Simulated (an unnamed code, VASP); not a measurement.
**CsH: VASP beside the unnamed code**

Wanted: the spread between two codes on one cell, functional and k mesh. The cell is taken from a series of VASP runs on this material, whose earlier steps may have relaxed, scaled or displaced it; both programs get it as it stands.

Main program and level: unnamed code; plane waves, with VASP 6.6.1 beside it; relaxation of cell and atoms at LDA.

## (1) The structure

It takes space group Fm-3m (No. 225, cubic). The conventional cell has a = 6.106 Å, b = 6.106 Å, c = 6.106 Å, α = 90.00°, β = 90.00°, γ = 90.00°. Cs has 6 H at 3.05 Å nearest. Nearest to H lie 6 Cs at 3.05 Å. Farther neighbours are not listed.

## (2) the unnamed code: relaxation of cell and atoms, LDA

The unnamed code runs on its default PAW (the set named soft_2) files.

The relaxed volume is the usual yardstick between codes: its relative difference is about their pressure difference at one cell divided by the bulk modulus.

The input, input.yaml:

```yaml
crystal:
  lattice:
    - [0.0, 3.0530456496, 3.0530456496]
    - [3.0530456496, 0.0, 3.0530456496]
    - [3.0530456496, 3.0530456496, 0.0]
  atoms:
    - { symbol: Cs, position: [0.0, 0.0, 0.0] }
    - { symbol: H, position: [0.5, 0.5, 0.5] }
hamiltonian:
  xc: lda
  pseudopotentials: { kind: paw }
kpoints:
  mp_grid: { grid: [6, 6, 6] }
scf:
  occupations: { method: gaussian, width: 0.03 }
relax:
  f_tol: 0.01
  max_steps: 60
  cell: { stress_tol: 0.05 }
output:
  forces: true
  stress: true
```

Started as:

```bash
dft run input.yaml --threads 4 --pin off --max-ram 9216MiB --backend cpu --events-out ev --progress --plain --runs-dir out
```

Numbers of over 12 decimals in the logs are rounded to 6 here.

Output:

```text
Engine: dft, aarch64-unknown-linux-gnu
Pseudopotentials: kind: paw
Pseudopotential: Cs, paw, valence charge 9, recommended cutoff 420 eV (normal), Cs.paw
Pseudopotential: H, paw, valence charge 1, recommended cutoff 420 eV (normal), H.paw
Functional definition: SPW92
  exchange = slater_x
  correlation = pw_c
Crystal: 2 atoms, lattice volume = 56.915 Å³
Basis set: ecut = 420 eV, 1139 PW (Γ)
Bands: 9, of which v1, the nominal top of the filled ones, is band 5 counted from 1 (4 counted from 0)
Symmetry: 48 space group operations
Space group: Fm-3m (ITA 225), of the structure as read, at distance tolerance 3.8e-5 Å
k-points: 16 of 216
Non-local potential: Cs, projectors of the file, l = 0: 3, l = 1: 2, l = 2: 2, l = 3: 2
Non-local potential: H, projectors of the file, l = 0: 2, l = 1: 1
PAW form: soft (Blöchl's): semilocal exchange-correlation on the pseudo side does not see the compensation charge
PAW frozen core: Cs, regenerated for the run's functional, and the local potential with it (the file was generated under x = pbe(κ = 0.804, μ = 0.219515), c = pbe(β = 0.066725))
PAW one-centre angular grid: Cs, 194 points (default); XC on 64 Gauss nodes
PAW one-centre angular grid: H, 110 points (default); XC on 64 Gauss nodes
Initial density: superposition of atomic densities (neutral atoms: chi_scale 0, normalization atom), corrected by the library's trained network
Initial wavefunctions: pseudopotential atomic-orbital guess
Functional: x = slater, c = lda
SCF iter   1: F=—  HF=-5520.939492 eV  |F-HF|=—  |Δ(HF+E_count)|=         —  Δρ=8.07e-3  dr2=3.76e-2  ethr=1.77e-3  ⟨swp⟩=6.4  Hψ=1200  notcnv=0
preconditioner: auto → none  [insulator: Δε(μ)=1.552 eV  Ē_g=11.402 eV  σ=0.030 eV  W_gap=1.00  n_scr=8 (ndim 8)  ℏωp=13.9 eV  f_vac=0.009  D(μ)=0.00/eV (n_scr^D=0)  ε∞_Penn≈2.5]
SCF iter   2: F=—  HF=-5520.926719 eV  |F-HF|=—  |Δ(HF+E_count)|=   1.28e-2  Δρ=1.79e-3  dr2=1.51e-3  ethr=3.76e-4  ⟨swp⟩=2.0  Hψ=328  notcnv=0
SCF iter   3: F=—  HF=-5520.926339 eV  |F-HF|=—  |Δ(HF+E_count)|=   3.80e-4  Δρ=5.67e-4  dr2=1.25e-4  ethr=1.51e-5  ⟨swp⟩=1.3  Hψ=149  notcnv=0
SCF iter   4: F=—  HF=-5520.926313 eV  |F-HF|=—  |Δ(HF+E_count)|=   2.65e-5  Δρ=7.53e-5  dr2=1.56e-6  ethr=1.25e-6  ⟨swp⟩=1.4  Hψ=167  notcnv=0
SCF iter   5: F=—  HF=-5520.926313 eV  |F-HF|=—  |Δ(HF+E_count)|=   7.65e-8  Δρ=3.37e-6  dr2=4.83e-9  ethr=1.56e-8  ⟨swp⟩=2.5  Hψ=217  notcnv=0
SCF iter   6: F=-5520.926313 eV  HF=-5520.926313 eV  |F-HF|=1.03e-10  |Δ(HF+E_count)|=   1.02e-9  Δρ=1.09e-6  dr2=3.42e-10  ethr=4.83e-11  ⟨swp⟩=2.1  Hψ=483  notcnv=0
SCF 1 converged in 6 iterations: F = -5520.926313 eV  dr2 = 3.42e-10
  greatest PAW one-centre occupation: 0.929 electrons in one spin orbital (limit 2), on the Cs atom at site 0 (counted from 0), in its partial waves of l = 0
relax step   1: F+E_penalty+E_count = -5520.92631302 eV  Δ(F+E_penalty+E_count) = +0.000e0 eV  max|allowed force component| = 3.648e-30 eV/Å  Δτ_max = 0.0000 Å  P = -0.050 GPa  Ω = 56.915 Å³  (6 SCF iters, dr2 threshold 1.00e-7 eV, accepted)
[...]
relax step   2: F+E_penalty+E_count = -5520.92636580 eV  Δ(F+E_penalty+E_count) = -5.278e-5 eV  max|allowed force component| = 3.451e-31 eV/Å  Δτ_max = 0.0000 Å  P = -0.022 GPa  Ω = 56.780 Å³  energy of the carried Pulay correction = +2.227e-5 eV  (4 SCF iters, dr2 threshold 6.34e-9 eV, accepted)
[...]
relax step   3: F+E_penalty+E_count = -5520.92634943 eV  Δ(F+E_penalty+E_count) = +1.638e-5 eV  max|allowed force component| = 4.766e-31 eV/Å  Δτ_max = 0.0000 Å  P = -0.022 GPa  Ω = 56.780 Å³  stress off target by 2.22e-2 GPa  SCF on the basis re-selected at this cell (its energy is not comparable with the rows above)  (4 SCF iters)
basis re-selected at this cell: Δ(F+E_penalty+E_count) = +1.638e-5 eV, ΔP = -0.000 GPa vs the last step (what re-selecting the basis moved, of the pressure what is left beyond the Pulay correction that the steps carried, after the strain that the cell walked since its last selection, with what the two solves' SCF thresholds leave and, on support functions, any second-order correction that the steps lacked; it is no m [...]
SCF converged after 4 iterations
Free energy (F): -5520.926349 eV
Harris-Foulkes:  -5520.926349 eV  (|F-HF|=4.55e-12)
Internal energy: -5520.926349 eV  (E = F + TS)
E sigma→0 (E₀):  -5520.926349 eV
Fermi energy:    5.107642 eV
--- Per-component energies (eV) ---
  E_band       = -52.478542
  E_kinetic    = 155.795152
  E_local      = -237.727525  (includes V_loc(G=0)·N_el)
  E_nonlocal   = 33.858687
  E_hartree    = 78.875393
  E_xc         = -181.886125
  E_vxc        = -138.461690  (∫ρ·V_xc dr)
  E_paw        = -4903.311842  (= ΣΔE_a)
  E_vpaw       = -23.692901  (= ΣTr[D̂ρ^β])
  E_aug_tail   = -0.001063  (compensation charges beyond the density's cutoff)
  E_ewald      = -466.799582
  E_core_change = 0.270556  (= ΣΔE_core)
  E_smearing   = -0.000000  (= −TS)
  E_closure    = -0.000000  (closes the sum)
  Σ components = -5520.926349   (vs F -5520.926349, Δ=0.00e0)
--- Forces (eV/Å), atoms counted from 1 ---
  atom   1  Cs     0.00000000     0.00000000     0.00000000
  atom   2  H      0.00000000    -0.00000000    -0.00000000
  max |Σ_I F_I| component: 8.87e-31 eV/Å
--- Stress (GPa, compression-positive) ---
       -0.022203      -0.000000      -0.000000
       -0.000000      -0.022203       0.000000
       -0.000000       0.000000      -0.022203
  P = ⅓ Tr σ = -0.0222 GPa (-0.222 kbar)
--- Relaxed structure (2 steps of the walk, 2 accepted, 1 SCFs on fresh bases) ---
  F+E_penalty+E_count = -5520.92634943 eV   max|allowed force component| = 4.766e-31 eV/Å   (the final SCF, on the basis selected at the relaxed cell)
  cell:  # Å, volume = 56.7802 Å³
    - [0, 3.050626, 3.050626]
    - [3.050626, 0, 3.050626]
    - [3.050626, 3.050626, 0]
  atoms:
    - { symbol: Cs, position: [0, 0, 0] }
    - { symbol: H, position: [0.5, 0.5, 0.5] }
```

Elapsed: 0.62 s, on 4 threads of Arm Neoverse V2, shared host; peak memory 0.3 GiB; 1.7 s of CPU time.

## (3) VASP: relaxation of cell and atoms, LDA

The same cell, functional (in two slightly different forms), mesh and smearing now go to VASP, with its own data sets and cutoff.

Lines of VASP's logs that name or quote its potential files are left out.

The input, INCAR:

```
SYSTEM = CsH
PREC = Accurate
ENCUT = 450
EDIFF = 1E-06
NELM = 100
ISMEAR = 0
SIGMA = 0.03
LREAL = .FALSE.
ALGO = Normal
GGA = CA
NBANDS = 11
LORBIT = 11
LWAVE = .FALSE.
LCHARG = .FALSE.
KPAR = 4
IBRION = 2
NSW = 50
ISIF = 3
EDIFFG = -0.006
```

The input, POSCAR:

```
CsH
1.0
    0.0000000000      3.0530456496      3.0530456496
    3.0530456496      0.0000000000      3.0530456496
    3.0530456496      3.0530456496      0.0000000000
Cs H
1 1
Direct
    0.0000000000      0.0000000000      0.0000000000
    0.5000000000      0.5000000000      0.5000000000
```

The input, KPOINTS:

```
Automatic mesh
0
Gamma
6 6 6
0 0 0
```

The projector-augmented-wave data sets are Cs_sv and H (LDA family, release 64).

Started as:

```bash
mpirun -np 4 vasp_std
```

Output:

```text
[banner, memory and clock lines left out]
running    4 mpi-ranks, on    1 nodes
 distrk:  each k-point on    1 cores,    4 groups
 distr:  one band on    1 cores,    1 groups

 POSCAR found type information on POSCAR CsH
 POSCAR found :  2 types and       2 ions
 LDA part: xc-table for (Slater(with rela. corr.)+CA(PZ))
 , standard interpolation
 POSCAR, INCAR and KPOINTS ok, starting setup
 FFT: planning ... GRIDC
 FFT: planning ... GRID_SOFT
 FFT: planning ... GRID
 WAVECAR not read
 entering main loop
       N       E                     dE             d eps       ncg     rms          rms(c)
DAV:   1     0.403900591611E+02    0.40390E+02   -0.40421E+03   352   0.689E+02
DAV:   2    -0.304452591791E+01   -0.43435E+02   -0.41146E+02   437   0.116E+02
DAV:   3    -0.573413815327E+01   -0.26896E+01   -0.26860E+01   438   0.320E+01
DAV:   4    -0.575337545304E+01   -0.19237E-01   -0.19236E-01   373   0.309E+00
DAV:   5    -0.575345272191E+01   -0.77269E-04   -0.77268E-04   445   0.210E-01    0.364E+00
DAV:   6    -0.507143692281E+01    0.68202E+00   -0.52611E-01   384   0.325E+00    0.153E+00
DAV:   7    -0.491703278937E+01    0.15440E+00   -0.53297E-01   381   0.283E+00    0.568E-01
DAV:   8    -0.492696913811E+01   -0.99363E-02   -0.54778E-02   376   0.114E+00    0.266E-01
DAV:   9    -0.492230735365E+01    0.46618E-02   -0.87083E-03   394   0.443E-01    0.311E-02
DAV:  10    -0.492247762402E+01   -0.17027E-03   -0.18328E-03   382   0.166E-01    0.427E-02
DAV:  11    -0.492242469574E+01    0.52928E-04   -0.17050E-04   379   0.545E-02    0.582E-03
DAV:  12    -0.492242579073E+01   -0.10950E-05   -0.12068E-05   391   0.177E-02    0.108E-03
DAV:  13    -0.492242585256E+01   -0.61828E-07   -0.58345E-07   221   0.383E-03
   1 F= -.49224259E+01 E0= -.49224259E+01  d E =-.492243E+01
 curvature:   0.00 expect dE= 0.000E+00 dE for cont linesearch  0.000E+00
 trial: gam= 0.00000 g(F)=  0.110E-64 g(S)=  0.180E-04 ort = 0.000E+00 (trialstep = 0.100E+01)
 search vector abs. value=  0.180E-04
 bond charge predicted
       N       E                     dE             d eps       ncg     rms          rms(c)
DAV:   1    -0.492251048822E+01   -0.84697E-04   -0.14478E-03   361   0.198E-01    0.350E-02
DAV:   2    -0.492245519971E+01    0.55289E-04   -0.75216E-05   358   0.450E-02    0.161E-02
DAV:   3    -0.492244010255E+01    0.15097E-04   -0.54065E-05   364   0.372E-02    0.337E-03
DAV:   4    -0.492243987496E+01    0.22759E-06   -0.34637E-07   221   0.447E-03
   2 F= -.49224399E+01 E0= -.49224399E+01  d E =-.140224E-04
 trial-energy change:   -0.000014  1 .order   -0.000015   -0.000018   -0.000012
 step:   3.0617(harm=  3.0617)  dis= 0.00000  next Energy=    -4.922453 (dE=-0.276E-04)
 reached required accuracy - stopping structural energy minimisation
```

OUTCAR, selected parts (step 3):

```text
ion  position               nearest neighbor table
   1  0.000  0.000  0.000-
   2  0.500  0.500  0.500-

  LATTYP: Found a face centered cubic cell.
 ALAT       =     6.1060912992

 Subroutine GETGRP returns: Found 48 space group operations
 (whereof 48 operations were pure point group operations)

The static configuration has the point symmetry O_h .

 Found     16 irreducible k-points:

   k-points           NKPTS =     16   k-points in BZ     NKDIM =     16   number of bands    NBANDS=     11

   dimension x,y,z NGX =    30 NGY =   30 NGZ =   30
   dimension x,y,z NGXF=    60 NGYF=   60 NGZF=   60

   ENCUT  =  450.0 eV  33.07 Ry    5.75 a.u.   7.47  7.47  7.47*2*pi/ulx,y,z

   NELECT =      10.0000    total number of electrons

 k-points in reciprocal lattice and weights: Automatic mesh
   0.00000000  0.00000000  0.00000000       0.005
   0.16666667  0.00000000  0.00000000       0.037
   0.33333333  0.00000000  0.00000000       0.037
   0.50000000  0.00000000  0.00000000       0.019
   0.16666667  0.16666667  0.00000000       0.028
   0.33333333  0.16666667  0.00000000       0.111
   0.50000000  0.16666667  0.00000000       0.111
  -0.33333333  0.16666667  0.00000000       0.111
  -0.16666667  0.16666667  0.00000000       0.056
[...]
-0.33333333  0.33333333  0.16666667       0.111
  -0.33333333  0.50000000  0.16666667       0.056

 average (electrostatic) potential at core
       1 -49.1726       2 -32.2651

 E-fermi :   0.9206

 k-point     1 :       0.0000    0.0000    0.0000
  band No.  band energies     occupation
      1     -20.8265      2.00000
      2      -7.1084      2.00000
      3      -7.1084      2.00000
      4      -7.1084      2.00000
      5      -1.4321      2.00000
      6       5.6702      0.00000
      7       5.6702      0.00000
      8       5.6702      0.00000
      9       6.8531      0.00000
     10       7.7434      0.00000
    ...

 k-point     2 :       0.1667    0.0000    0.0000
  band No.  band energies     occupation
      1     -20.7934      2.00000
      2      -7.4756      2.00000
      3      -7.1435      2.00000
      4      -7.1435      2.00000
      5      -0.9039      2.00000
      6       4.7819      0.00000
      7       5.8474      0.00000
      8       5.8474      0.00000
      9       6.5146      0.00000
     10       7.2515      0.00000
    ...

 k-point     3 :       0.3333    0.0000    0.0000
  band No.  band energies     occupation
      1     -20.7259      2.00000
      2      -8.0909      2.00000
      3      -7.2115      2.00000
      4      -7.2115      2.00000
      5       0.1158      2.00000
      6       3.2745      0.00000
      7       5.4659      0.00000
      8       5.4659      0.00000
      9       7.0872      0.00000
     10       8.0928      0.00000
    ...

  Total       -0.0106272     -0.0106272     -0.0106272     -0.0000000     -0.0000000      0.0000000
  in kB       -0.2994993     -0.2994993     -0.2994993     -0.0000000     -0.0000000      0.0000000
  external PRESSURE =      -0.2994993 kB  Pullay stress =       0.0000000 kB

  energy-cutoff  :      450.00
  volume of cell :       56.85
      direct lattice vectors                 reciprocal lattice vectors
    -0.000000000  3.051883418  3.051883418    -0.163833257  0.163833257  0.163833257
     3.051883418 -0.000000000  3.051883418     0.163833257 -0.163833257  0.163833257
     3.051883418  3.051883418  0.000000000     0.163833257  0.163833257 -0.163833257

 POSITION                                       TOTAL-FORCE (eV/Angst)
 -----------------------------------------------------------------------------------
      3.05188     -0.00000      3.05188        -0.000000      0.000000     -0.000000
      3.05188      3.05188      3.05188         0.000000     -0.000000      0.000000
 -----------------------------------------------------------------------------------
    total drift:                                0.000000      0.000000      0.000000

  FREE ENERGIE OF THE ION-ELECTRON SYSTEM (eV)
  ---------------------------------------------------
  free  energy   TOTEN  =        -4.9224398750 eV

  energy  without entropy=       -4.9224398750  energy(sigma->0) =       -4.92243987

 reached required accuracy - stopping structural energy minimisation

 total charge
# of ion       s       p       d       tot
------------------------------------------
    1        1.841   4.668   0.049   6.558
    2        0.478   0.001   0.000   0.478
--------------------------------------------------
tot          2.319   4.668   0.049   7.036

[... 3 further parts left out ...]
```

CONTCAR:

```
CsH
   1.00000000000000
    -0.0000000000000000    3.0518834175631611    3.0518834175631611
     3.0518834175631611   -0.0000000000000000    3.0518834175631611
     3.0518834175631611    3.0518834175631611    0.0000000000000000
  Cs              H
     1     1
Direct
     0.0000000000000000    1.0000000000000000    0.0000000000000000
     0.5000000000000000    0.5000000000000000    0.5000000000000000
```

## (4) Differences

Known differences besides the potentials themselves: the two LDA forms differ slightly; both relaxations stop at a tolerance, which leaves soft axes loose, and VASP keeps its plane-wave basis; the cutoff is 420 eV in the unnamed code and 450 eV in VASP; VASP's log shows a relativistic correction to its local exchange, the unnamed code's none; the unnamed code adds a Pulay correction to the stress that steers its cell, VASP none. Total energies have different zeros and are not compared.

Both answers:

| quantity | unnamed code | VASP | difference |
| --- | --- | --- | --- |
| volume (Å³) | 56.78 | 56.85 | -0.12 % |
| edge a after relaxation, in the typed setting (Å) | 4.314 | 4.316 | -0.04 % |

The walks stopped with -0.02 GPa left in the unnamed code and -0.03 GPa in VASP; each walk ends within a tolerance, so the volume difference is uncertain by about these residues over the bulk modulus, most in soft cells.

## (5) Summary of results

```
difference in volume (relaxation of cell and atoms, LDA) : -0.12 %
```

What this shows: The difference in volume is -0.12 % (relaxation of cell and atoms, LDA), within the 1.2 % picked in this series as the mark of a large difference, as far as the stopping tolerances let one tell. How closely two codes agree says nothing of how well the functional describes the real material.

[Lines on the potential files, build, host, timing and source positions are cut from VASP's logs without a mark.]

[Logs are printed without paths, hosts, clocks, repeated set-up lines and the standing remarks that a program may print on its own settings, such as how far it seeks lower states.]

[Hosts, paths, dates, database ids (printed as entryN), source tags and the programs' standing remarks are cut or masked in the printed files.]
